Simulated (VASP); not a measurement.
# TlIO3 (Pm-3m) in VASP: further runs, part 3 of 3

VASP 6.6.1. The steps go on from the part before.

**5. Single point, PBEsol**

This run uses another cell than the first one, of 14.85 Å³/atom.

The input, INCAR:

```
SYSTEM = TlIO3
ALGO = Normal ; EDIFF = 1E-6
ENCUT = 600 ; GGA = PS
GGA_COMPAT = .False. ; ISIF = 2
ISMEAR = -1 ; LASPH = .True.
LCHARG = .False. ; LREAL = .False.
LWAVE = .False. ; NBANDS = 27
NELM = 120 ; PREC = Accurate
SIGMA = 0.1
```

The input, KPOINTS:

```
k-points
0
Gamma
  4 4 4
  0 0 0
```

The input, POSCAR:

```
TlIO3
1.0
    4.2035144388      0.0000000000      0.0000000000
    0.0000000000      4.2035144388      0.0000000000
    0.0000000000      0.0000000000      4.2035144388
Tl I O
1 1 3
Direct
    0.0000000000      0.0000000000      0.0000000000
    0.5000000000      0.5000000000      0.5000000000
    0.5000000000      0.0000000000      0.5000000000
    0.5000000000      0.5000000000      0.0000000000
    0.0000000000      0.5000000000      0.5000000000
```

Potentials or basis: VASP PAW PBE potentials, release 64 (Tl_d, I, O).

Started as:

```bash
> cat potpaw_PBE.64/Tl_d/POTCAR potpaw_PBE.64/I/POTCAR potpaw_PBE.64/O/POTCAR > POTCAR
> mpirun -np 1 vasp_std > vasp.out
```

OUTCAR:

```text
SYSTEM = TlIO3
   EDIFF = 1E-6
   ENCUT = 600
   GGA = PS
   ISIF = 2
   ISMEAR = -1
   LASPH = .True.
   LREAL = .False.
   NELM = 120
   PREC = Accurate

 ion  position               nearest neighbor table
   1  0.000  0.000  0.000-   3 2.97   4 2.97   5 2.97   3 2.97   5 2.97   4 2.97   5 2.97   5 2.97
                             3 2.97   4 2.97   3 2.97   4 2.97   2 3.64   2 3.64   2 3.64   2 3.64
   2  0.500  0.500  0.500-   3 2.10   4 2.10   5 2.10   4 2.10   3 2.10   5 2.10   1 3.64   1 3.64
                             1 3.64   1 3.64   1 3.64   1 3.64   1 3.64   1 3.64
   3  0.500  0.000  0.500-   2 2.10   2 2.10   1 2.97   1 2.97   1 2.97   1 2.97
   4  0.500  0.500  0.000-   2 2.10   2 2.10   1 2.97   1 2.97   1 2.97   1 2.97
   5  0.000  0.500  0.500-   2 2.10   2 2.10   1 2.97   1 2.97   1 2.97   1 2.97

  LATTYP: Found a simple cubic cell.
 ALAT       =     4.2035144388

  Lattice vectors:

 A1 = (   4.2035144388,   0.0000000000,   0.0000000000)
 A2 = (   0.0000000000,   4.2035144388,   0.0000000000)
 A3 = (   0.0000000000,   0.0000000000,   4.2035144388)

Analysis of symmetry for initial positions (statically):
=====================================================================
 Subroutine PRICEL returns:
 Original cell was already a primitive cell.

 Routine SETGRP: Setting up the symmetry group for a
 simple cubic supercell.

 Subroutine GETGRP returns: Found 48 space group operations
 (whereof 48 operations were pure point group operations)
 out of a pool of 48 trial point group operations.

The static configuration has the point symmetry O_h .

Analysis of symmetry for dynamics (positions and initial velocities):
=====================================================================
 Subroutine PRICEL returns:
 Original cell was already a primitive cell.

 Routine SETGRP: Setting up the symmetry group for a
 simple cubic supercell.

[... 113 lines left out ...]
   IMIX   =      4    mixing-type and parameters
     AMIX     =   0.40;   BMIX     =  1.00
     AMIX_MAG =   1.60;   BMIX_MAG =  1.00
  volume/ion in A,a.u.               =      14.85       100.25
  Fermi-wavevector in a.u.,A,eV,Ry     =   1.309353  2.474319 23.325908  1.714406
  Thomas-Fermi vector in A             =   2.439958
   LORBIT       =      0    0 simple, 1 ext, 2 COOP (PROOUT), +10 PAW based schemes
   GGA     = PS    functional components
   LHFCALC =     F    Hartree Fock is set to
   AEXX    =    0.0000 exact exchange contribution
   IVDW    =     0    specifies the selected vdW correction
   LEPSILON=     F    determine dielectric tensor
   LRPA    =     F    only Hartree local field effects (RPA)
 non-spin polarized calculation
  energy-cutoff  :      600.00
  volume of cell :       74.27
 maximum number of plane-waves:      2517
 NGX is ok and might be reduce to    36
   NGX = 17   NGY = 17   NGZ = 17

 number of electron      38.0000008 magnetization

 Free energy of the ion-electron system (eV)
  ---------------------------------------------------
  ext. energy  EPLUGINS =         0.00000000
  ---------------------------------------------------
  free energy    TOTEN  =       -21.84952325 eV

  energy without entropy =      -21.82314496  energy(sigma->0) =      -21.83633411

 E-fermi :   6.1774     XC(G=0): -11.0009

 val. band max:        6.1510179248   @ k =   0.5000   0.5000   0.0000
 cond. band min:       6.4433442334   @ k =   0.5000   0.5000   0.2500
 fundamental gap:      0.2923263086
 Fermi energy:         6.1773641480

 k-point     1 :       0.0000    0.0000    0.0000
  band No.  band energies     occupation
      1     -14.6031      2.00000
      2     -11.3070      2.00000
      3     -11.3070      2.00000
      4      -3.8074      2.00000
      5      -3.4279      2.00000
      6      -3.4279      2.00000
[... 289 lines left out ...]
     26      19.0834      0.00000
     27      19.0834      0.00000

------------------------ aborting loop because EDIFF is reached ----------------------------------------

  FORCE on cell =-STRESS in cart. coord.  units (eV):
  Direction    XX          YY          ZZ          XY          YZ          ZX
  --------------------------------------------------------------------------------------
  -------------------------------------------------------------------------------------
  Total       -0.2106406     -0.2106406     -0.2106406      0.0000000      0.0000000     -0.0000000
  in kB       -4.5437572     -4.5437572     -4.5437572      0.0000000      0.0000000     -0.0000000
  external PRESSURE =      -4.5437572 kB  Pullay stress =       0.0000000 kB

 VOLUME and BASIS-vectors are now :
 -----------------------------------------------------------------------------
  energy-cutoff  :      600.00
  volume of cell :       74.27
      direct lattice vectors                 reciprocal lattice vectors
     4.203514439  0.000000000  0.000000000     0.237896173  0.000000000  0.000000000
     0.000000000  4.203514439  0.000000000     0.000000000  0.237896173  0.000000000
     0.000000000  0.000000000  4.203514439     0.000000000  0.000000000  0.237896173

 POSITION                                       TOTAL-FORCE (eV/Angst)
 -----------------------------------------------------------------------------------
      0.00000      0.00000      0.00000         0.000000      0.000000      0.000000
      2.10176      2.10176      2.10176         0.000000      0.000000      0.000000
      2.10176      0.00000      2.10176         0.000000      0.000000      0.000000
      2.10176      2.10176      0.00000         0.000000      0.000000      0.000000
      0.00000      2.10176      2.10176         0.000000      0.000000      0.000000
 -----------------------------------------------------------------------------------
    total drift:                                0.000000      0.000000      0.000000

  FREE ENERGIE OF THE ION-ELECTRON SYSTEM (eV)
  ---------------------------------------------------
  free  energy   TOTEN  =       -21.8495232543 eV

  energy  without entropy=      -21.8231449599  energy(sigma->0) =      -21.83633411
```

Wall time 33 s (1 thread of Intel Xeon 8481C, shared host); peak memory 0.22 GiB.

What came out:

```
Free energy            : -21.8495 eV
Pressure               : -0.5 GPa
Band gap on the k mesh : zero (bands 19 and 20 overlap by 0.52 eV)
```

Levels at points of the mesh, in eV from the Fermi level:
| k point | band 15 | band 16 | band 17 | band 18 | band 19 | band 20 | band 21 | band 22 | band 23 | band 24 |
| --- | --- | --- | --- | --- | --- | --- | --- | --- | --- | --- |
| (0.00, 0.00, 0.00) | -2.75 | -2.75 | -2.39 | -2.39 | -2.39 | 6.19 | 6.19 | 6.19 | 7.74 | 7.74 |
| (0.50, 0.00, 0.00) | -2.46 | -2.33 | -2.33 | -1.83 | -1.21 | 1.90 | 3.21 | 5.54 | 5.54 | 6.27 |
| (0.50, 0.50, 0.00) | -2.70 | -2.70 | -1.43 | -0.76 | -0.03 | 0.80 | 0.80 | 4.83 | 5.01 | 5.01 |
| (0.50, 0.50, 0.50) | -3.29 | -1.47 | -1.47 | -1.47 | -0.55 | -0.55 | -0.55 | 1.65 | 6.22 | 6.22 |

Caveat: the k points lie up to 0.37 Å⁻¹ apart, too coarse for converged energies and pressures of a metal; the PAW data sets were made with another functional, which shifts forces and pressure a little; spin-orbit coupling is left out, which moves the levels of the heavy elements.

**6. The runs side by side**

| task | level | potentials or basis | cell | gap on the mesh (eV) | pressure (GPa) |
| --- | --- | --- | --- | --- | --- |
| single point | LDA | VASP PAW LDA potentials, release 64 (Tl_d, I, O) | a = 4.163 Å, 5 atoms | none | -0.5 |
| single point | PBEsol+D3(BJ) | VASP PAW PBE potentials, release 64 (Tl_d, I, O) | a = 4.178 Å, 5 atoms | none | -0.5 |
| relaxation of cell and atoms | PBEsol+D3(BJ) | VASP PAW PBE potentials, release 64 (Tl_d, I, O) | relaxed from a = 4.250 Å, 5 atoms | none | 0.0 |
| single point | PBEsol | VASP PAW PBE potentials, release 64 (Tl_d, I, O) | a = 4.204 Å, 5 atoms | none | -0.5 |

Alike in all rows: no spin polarisation; k mesh 4 × 4 × 4; cutoff (eV) 600; smearing fermi-dirac 0.1 eV.

Caveats: all runs use coarse meshes; spin-orbit coupling is left out, which moves the levels of the heavy elements; the PAW data sets were made with another functional, which shifts forces and pressure a little (at least some runs).

Absolute energies hang on the potentials; compare differences alone.

The gap in the log of VASP goes by the Fermi energy; the results here count the filled bands.